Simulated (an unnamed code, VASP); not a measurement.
**SiC (Moissanite) in two plane-wave programs**

Wanted: the spread between two codes on one cell, functional and k mesh. The cell is taken from a series of runs on this material, whose earlier steps may have relaxed, scaled, displaced or heated it; both programs get it as it stands.

Main program and level: unnamed code; plane waves, with VASP 6.6.1 beside it; PBE0.

### 1. Set-up

Symmetry: P6_3mc, No. 186, hexagonal system. Conventional cell: a = 3.081 Å, b = 3.081 Å, c = 15.125 Å, α = 90.00°, β = 90.00°, γ = 120.00°. Nearest to Si lie 4 C at 1.89 to 1.90 Å. Nearest to Si lie 4 C at 1.89 Å. C has 4 Si at 1.89 Å nearest. Nearest to C lie 4 Si at 1.89 Å. C has 4 Si at 1.89 to 1.90 Å nearest. Farther neighbours are not listed.

As a file:

```cif
data_structure
_symmetry_space_group_name_H-M 'P6_3mc'
_symmetry_Int_Tables_number 186
_cell_length_a 3.0810
_cell_length_b 3.0810
_cell_length_c 15.1248
_cell_angle_alpha 90.000
_cell_angle_beta 90.000
_cell_angle_gamma 120.000
_cell_volume 124.34
loop_
_atom_site_label
_atom_site_type_symbol
_atom_site_symmetry_multiplicity
_atom_site_Wyckoff_symbol
_atom_site_fract_x
_atom_site_fract_y
_atom_site_fract_z
_atom_site_occupancy
Si1 Si 2 a 0.00000 0.00000 0.99971 1
Si2 Si 2 b 0.33333 0.66667 0.16650 1
Si3 Si 2 b 0.66667 0.33333 0.33299 1
C1 C 2 b 0.33333 0.66667 0.04152 1
C2 C 2 b 0.66667 0.33333 0.20801 1
C3 C 2 a 0.00000 0.00000 0.37438 1
```

### 2. The unnamed code: single point, PBE0

The unnamed code runs on its default PAW (the set named soft_2) files.

A single point takes one fixed geometry, so differences don't come from the geometry; what else differs is listed under the comparison.

The input, input.yaml:

```yaml
crystal:
  lattice:
    - [3.081, 0.0, 0.0]
    - [-1.5405, 2.6682242691, 0.0]
    - [0.0, 0.0, 15.1248]
  atoms:
    - { symbol: Si, position: [0.0, 0.0, -0.0002881214] }
    - { symbol: Si, position: [0.0, 0.0, 0.4997118786] }
    - { symbol: Si, position: [0.3333333333, 0.6666666667, 0.1664950041] }
    - { symbol: Si, position: [0.6666666667, 0.3333333333, 0.6664950041] }
    - { symbol: Si, position: [0.6666666667, 0.3333333333, 0.3329879535] }
    - { symbol: Si, position: [0.3333333333, 0.6666666667, 0.8329879535] }
    - { symbol: C, position: [0.3333333333, 0.6666666667, 0.0415181184] }
    - { symbol: C, position: [0.6666666667, 0.3333333333, 0.5415181184] }
    - { symbol: C, position: [0.6666666667, 0.3333333333, 0.2080102348] }
    - { symbol: C, position: [0.3333333333, 0.6666666667, 0.7080102348] }
    - { symbol: C, position: [0.0, 0.0, 0.3743768107] }
    - { symbol: C, position: [0.0, 0.0, 0.8743768107] }
kpoints:
  mp_grid: { grid: [6, 6, 1] }
  band_path:
    path:
      - [0.0, 0.0, 0.0]
      - [0.5, 0.0, 0.0]
      - [0.33333333, 0.33333333, 0.0]
      - [0.0, 0.0, 0.5]
      - [0.5, 0.0, 0.5]
      - [0.33333333, 0.33333333, 0.5]
      - [0.5, 0.0, 0.25]
    npoints: 1
hamiltonian:
  xc: pbe0
scf:
  occupations: { method: gaussian, width: 0.02 }
  n_extra_bands: 10
output:
  eigenvalues: true
  populations: true
```

The run is started by

```
$ dft run input.yaml --threads 4 --pin off --max-ram 16384MiB --backend cpu --events-out ev --progress --plain --runs-dir out
```

Numbers of over 12 decimals in the logs are rounded to 6 here.

Output:

```text
scf.n_extra_bands = 10 over 24 filled bands (N_el = 48.0): the run solves 34 bands
Engine: dft, x86_64-unknown-linux-gnu
Pseudopotentials: kind: paw
Pseudopotential: Si, paw, valence charge 4, recommended cutoff 420 eV (normal), Si.paw
Pseudopotential: C, paw, valence charge 4, recommended cutoff 420 eV (normal), C.paw
Functional definition: PBE0
  parameter a = 0.25
  parameter kappa = 0.804
  parameter beta = 0.066725
  exchange = (1 - a)*pbe_x(kappa = kappa, mu = beta*pi^2/3) + a*exact_x
  correlation = pbe_c(beta = beta)
Crystal: 12 atoms, lattice volume = 124.338 Å³
Basis set: ecut = 420 eV, 2415 PW (Γ)
Bands: 34, of which v1, the nominal top of the filled ones, is band 24 counted from 1 (23 counted from 0)
Symmetry: 12 space group operations
Space group: P63mc (ITA 186), of the structure as read, at distance tolerance 5.0e-5 Å
k-points: 7 of 36
Non-local potential: Si, projectors of the file, l = 0: 2, l = 1: 2, l = 2: 2
Non-local potential: C, projectors of the file, l = 0: 2, l = 1: 2, l = 2: 1
PAW form: soft (Blöchl's): semilocal exchange-correlation on the pseudo side does not see the compensation charge
PAW frozen core: Si, regenerated for the run's functional, and the local potential with it (the file was generated under x = pbe(κ = 0.804, μ = 0.219515), c = pbe(β = 0.066725))
PAW frozen core: C, regenerated for the run's functional, and the local potential with it (the file was generated under x = pbe(κ = 0.804, μ = 0.219515), c = pbe(β = 0.066725))
PAW one-centre angular grid: Si, 110 points (default); XC on 64 Gauss nodes
PAW one-centre angular grid: C, 110 points (default); XC on 64 Gauss nodes
Initial density: superposition of atomic densities (neutral atoms: chi_scale 0, normalization atom), corrected by the library's trained network
Initial wavefunctions: pseudopotential atomic-orbital guess
Functional: x = pbe(κ = 0.804, μ = 0.219515), c = pbe(β = 0.066725), warm-up for x = 0.75 pbe(κ = 0.804, μ = 0.219515) + 0.25 exact, c = pbe(β = 0.066725)
SCF iter   1: F=—  HF=-5322.893935 eV  |F-HF|=—  |Δ(HF+E_count)|=         —  Δρ=2.18e-3  dr2=5.57e-3  ethr=1.77e-3  ⟨swp⟩=11.7  Hψ=1321  notcnv=0
preconditioner: auto → none  [insulator: Δε(μ)=1.998 eV  Ē_g=11.558 eV  σ=0.020 eV  W_gap=1.00  n_scr=10 (ndim 8)  ℏωp=23.1 eV  f_vac=0.000  D(μ)=0.00/eV (n_scr^D=0)]
iter 2 solved again at ethr=7.10e-7 eV; its pass at ethr=1.16e-5 eV (dr2=3.41e-4 eV) is discarded
SCF iter   2: F=-5322.894275 eV  HF=-5322.893984 eV  |F-HF|=2.91e-4  |Δ(HF+E_count)|=   4.87e-5  Δρ=7.50e-4  dr2=3.42e-4  ethr=7.10e-7  ⟨swp⟩=2.3  Hψ=1177  notcnv=0  defer=2
SCF 1 stopped early in 2 iterations: F = -5322.894275 eV  dr2 = 3.42e-4
  greatest PAW one-centre occupation: 0.645 electrons in one spin orbital (limit 2), on the C atom at site 11 (counted from 0), in its partial waves of l = 0
Initial density: handed on by an earlier stage of this run
Initial wavefunctions: those handed on with the density
Functional: x = 0.75 pbe(κ = 0.804, μ = 0.219515) + 0.25 exact, c = pbe(β = 0.066725)
Frozen-core exchange: fock
SCF iter   1: F=—  HF=-5328.102154 eV  |F-HF|=—  |Δ(HF+E_count)|=         —  Δρ=5.45e-3  dr2=2.19e-2  ethr=7.12e-6  ⟨swp⟩=7.9  Hψ=1200  notcnv=0
preconditioner: auto → none  [insulator: Δε(μ)=3.598 eV  Ē_g=14.087 eV  σ=0.020 eV  W_gap=1.00  n_scr=10 (ndim 8)  ℏωp=23.1 eV  f_vac=0.000  D(μ)=0.00/eV (n_scr^D=0)]
SCF iter   2: F=—  HF=-5328.093637 eV  |F-HF|=—  |Δ(HF+E_count)|=   8.52e-3  Δρ=2.48e-3  dr2=6.16e-3  ethr=7.12e-6  ⟨swp⟩=3.0  Hψ=620  notcnv=0
SCF iter   3: F=—  HF=-5328.113092 eV  |F-HF|=—  |Δ(HF+E_count)|=   1.95e-2  Δρ=7.76e-4  dr2=8.33e-4  ethr=7.12e-6  ⟨swp⟩=4.3  Hψ=671  notcnv=0  defer=1
SCF iter   4: F=—  HF=-5328.112886 eV  |F-HF|=—  |Δ(HF+E_count)|=   2.06e-4  Δρ=2.58e-4  dr2=1.84e-4  ethr=1.52e-6  ⟨swp⟩=3.0  Hψ=572  notcnv=0
SCF iter   5: F=—  HF=-5328.113302 eV  |F-HF|=—  |Δ(HF+E_count)|=   4.16e-4  Δρ=1.67e-4  dr2=4.24e-5  ethr=2.70e-7  ⟨swp⟩=4.1  Hψ=617  notcnv=0
SCF iter   6: F=-5328.113290 eV  HF=-5328.113291 eV  |F-HF|=1.52e-6  |Δ(HF+E_count)|=   1.13e-5  Δρ=3.68e-5  dr2=6.20e-6  ethr=8.01e-8  ⟨swp⟩=3.0  Hψ=459  notcnv=0
SCF 2 stopped early in 6 iterations: F = -5328.113290 eV  dr2 = 6.20e-6
  greatest PAW one-centre occupation: 0.646 electrons in one spin orbital (limit 2), on the C atom at site 11 (counted from 0), in its partial waves of l = 0
hybrid outer 1: dexx = +2.453e-2 eV, tail = 2.91e-5 eV
Frozen-core exchange: fock
SCF iter   1: F=—  HF=-5328.113174 eV  |F-HF|=—  |Δ(HF+E_count)|=         —  Δρ=3.63e-5  dr2=5.55e-6  ethr=3.03e-7  ⟨swp⟩=6.9  Hψ=689  notcnv=0
preconditioner: auto → none  [insulator: Δε(μ)=3.640 eV  Ē_g=14.100 eV  σ=0.020 eV  W_gap=1.00  n_scr=10 (ndim 8)  ℏωp=23.1 eV  f_vac=0.000  D(μ)=0.00/eV (n_scr^D=0)]
iter 2 solved again at ethr=5.50e-10 eV; its pass at ethr=1.06e-8 eV (dr2=2.64e-7 eV) is discarded
SCF iter   2: F=—  HF=-5328.113173 eV  |F-HF|=—  |Δ(HF+E_count)|=   1.34e-6  Δρ=1.37e-5  dr2=3.08e-7  ethr=5.50e-10  ⟨swp⟩=3.1  Hψ=937  notcnv=0
SCF iter   3: F=-5328.113173 eV  HF=-5328.113173 eV  |F-HF|=3.78e-9  |Δ(HF+E_count)|=   5.48e-8  Δρ=5.08e-6  dr2=5.37e-8  ethr=5.50e-10  ⟨swp⟩=3.0  Hψ=455  notcnv=0
SCF 3 converged in 3 iterations: F = -5328.113173 eV  dr2 = 5.37e-8
hybrid outer 2: dexx = +3.594e-7 eV, tail = 1.14e-7 eV, Δε = 1.06e-3 eV (about 8.26e-5 eV left of the loop's levels)
NSCF: frozen V_eff on 7 k-points
hybrid SCF converged: 2 outer / 9 inner (+2 warm-up), last move |dexx| = 3.59e-7 eV, tail = 1.14e-7 eV
Stability not checked: this state was not tested for a lower state beside it, because the functional holds exact exchange (a hybrid, or Hartree-Fock), whose exchange loop this test does not read (fock_operator; see scf.lower_state_search)
Free energy (F): -5328.113173 eV
Frozen-core exchange: fock
Harris-Foulkes:  -5328.113173 eV  (|F-HF|=3.78e-9)
Internal energy: -5328.113173 eV  (E = F + TS)
E sigma→0 (E₀):  -5328.113173 eV
Fermi energy:    10.352829 eV
--- Per-component energies (eV) ---
  E_band       = 94.470734
  E_kinetic    = 814.097952
  E_local      = -622.377450  (includes V_loc(G=0)·N_el)
  E_nonlocal   = 303.176179
  E_hartree    = 193.976530
  E_xc         = -491.036179
  E_vxc        = -510.175606  (∫ρ·V_xc dr)
  E_exx        = -110.921204  (= α·E_x^exact, valence–valence)
  E_paw        = -3707.562930  (= ΣΔE_a)
  E_vpaw       = -56.361918  (= ΣTr[D̂ρ^β])
  E_aug_tail   = 0.000069  (compensation charges beyond the density's cutoff)
  E_ewald      = -1707.023301
  E_core_change = -0.442838  (= ΣΔE_core)
  E_smearing   = -0.000000  (= −TS)
  E_closure    = -0.000000  (closes the sum)
  Σ components = -5328.113173   (vs F -5328.113173, Δ=0.00e0)
--- Band table (eV; the first three rows and the last of 7) ---
  k-point 0: bands = [... 20 lower, 8.2021, 8.4960, 8.5330, 8.5330, 15.6270, 15.8069, 16.2365, 16.7808, ... 6 higher]
  k-point 1: bands = [... 20 lower, 7.6982, 7.7380, 8.1679, 8.2731, 15.0964, 15.5077, 15.6051, 16.3354, ... 6 higher]
  k-point 2: bands = [... 20 lower, 6.8934, 6.9187, 7.3583, 7.6239, 13.0513, 13.1423, 14.0413, 14.6579, ... 6 higher]
  k-point 6: bands = [... 20 lower, 5.1079, 6.1069, 6.2633, 6.2633, 13.7326, 13.7326, 14.0540, 15.4617, ... 6 higher]
--- Löwdin populations: 12 sites ---
  site symbol       q [e]
     0     Si      2.9121
     1     Si      2.9121
     2     Si      2.9129
     3     Si      2.9129
     4     Si      2.8988
     5     Si      2.8988
     6      C      5.0083
     7      C      5.0083
     8      C      5.0057
     9      C      5.0057
    10      C      5.0190
    11      C      5.0190
  spilling = 0.010137 (of n_electrons = 48.000000)
```

The job ended after 27 s (4 threads of Intel Xeon 6975P-C (Granite Rapids), shared host; peak memory 1.2 GiB).

In the SCF lines HF is the Harris–Foulkes energy and dr2 the Hartree energy of the density residual, in eV; the loop may stop once dr2 is under the threshold and the program's other checks hold. Hψ counts applications of the Hamiltonian.

### 3. VASP: single point, PBE0

The same cell, functional, mesh and smearing now go to VASP, with its own data sets.

Lines of VASP's logs that name or quote its potential files are left out.

The run reads the wave functions of an earlier VASP run, which isn't shown here.

The input, INCAR:

```
SYSTEM = SiC
PREC = Accurate
ENCUT = 520
EDIFF = 1E-06
NELM = 100
ISMEAR = 0
SIGMA = 0.02
LREAL = .FALSE.
ALGO = Normal
LHFCALC = .TRUE.
AEXX = 0.25
GGA = PE
LASPH = .TRUE.
NBANDS = 36
PRECFOCK = Fast
LORBIT = 11
LWAVE = .FALSE.
LCHARG = .FALSE.
ISIF = 2
```

The input, POSCAR:

```
SiC
1.0
    3.0810000000      0.0000000000      0.0000000000
   -1.5405000000      2.6682242691      0.0000000000
    0.0000000000      0.0000000000     15.1248000000
Si C
6 6
Direct
    0.0000000000      0.0000000000      0.9997118786
    0.0000000000      0.0000000000      0.4997118786
    0.3333333333      0.6666666667      0.1664950041
    0.6666666667      0.3333333333      0.6664950041
    0.6666666667      0.3333333333      0.3329879535
    0.3333333333      0.6666666667      0.8329879535
    0.3333333333      0.6666666667      0.0415181184
    0.6666666667      0.3333333333      0.5415181184
    0.6666666667      0.3333333333      0.2080102348
    0.3333333333      0.6666666667      0.7080102348
    0.0000000000      0.0000000000      0.3743768107
    0.0000000000      0.0000000000      0.8743768107
```

The input, KPOINTS:

```
Automatic mesh
0
Gamma
6 6 1
0 0 0
```

The projector-augmented-wave data sets are Si and C (PBE family, release 64).

The run is started by

```
$ export OMP_NUM_THREADS=3
$ mpirun -np 1 vasp_std
```

Output:

```text
[banner, memory and clock lines left out]
running    1 mpi-ranks, on    1 nodes
 distrk:  each k-point on    1 cores,    1 groups
 distr:  one band on    1 cores,    1 groups
 Offloading initialized ...    1 GPUs detected
 POSCAR found type information on POSCAR SiC
 POSCAR found :  2 types and      12 ions
 LDA part: xc-table for (Slater+PW92), standard interpolation
 found WAVECAR, reading the header
 POSCAR, INCAR and KPOINTS ok, starting setup
 FFT: planning ... GRIDC
 FFT: planning ... GRID_SOFT
 FFT: planning ... GRID
 reading WAVECAR
 the WAVECAR file was read successfully
 initial charge from wavefunction
 entering main loop
       N       E                     dE             d eps       ncg     rms          rms(c)
DAV:   1    -0.110875168303E+03   -0.11088E+03   -0.17262E+00   516   0.664E+00    0.648E+00
DAV:   2    -0.110894022595E+03   -0.18854E-01   -0.54207E-02   616   0.110E+00    0.472E+00
DAV:   3    -0.110891139864E+03    0.28827E-02   -0.18359E-03   628   0.220E-01    0.277E+00
DAV:   4    -0.110889988887E+03    0.11510E-02   -0.54202E-04   572   0.101E-01    0.159E+00
DAV:   5    -0.110889638290E+03    0.35060E-03   -0.18710E-04   572   0.579E-02    0.905E-01
DAV:   6    -0.110889524393E+03    0.11390E-03   -0.42701E-05   564   0.310E-02    0.514E-01
DAV:   7    -0.110889486103E+03    0.38290E-04   -0.12678E-05   612   0.191E-02    0.292E-01
DAV:   8    -0.110889473929E+03    0.12174E-04   -0.43658E-06   580   0.117E-02    0.167E-01
DAV:   9    -0.110889470250E+03    0.36792E-05   -0.12306E-06   360   0.655E-03    0.964E-02
DAV:  10    -0.110889469269E+03    0.98115E-06   -0.56189E-07   340   0.468E-03
   1 F= -.11088947E+03 E0= -.11088947E+03  d E =-.761787E-24
```

(Part 1 of 2 ends here.)

[Lines on the potential files, build, host, timing and source positions are cut from VASP's logs without a mark.]

[Logs are printed without paths, hosts, clocks, repeated set-up lines and the standing remarks that a program may print on its own settings, such as how far it seeks lower states.]

[Hosts, paths, dates, database ids (printed as entryN), source tags and the programs' standing remarks are cut or masked in the printed files.]

[VASP runs that did not converge can be left out without a line of their own.]
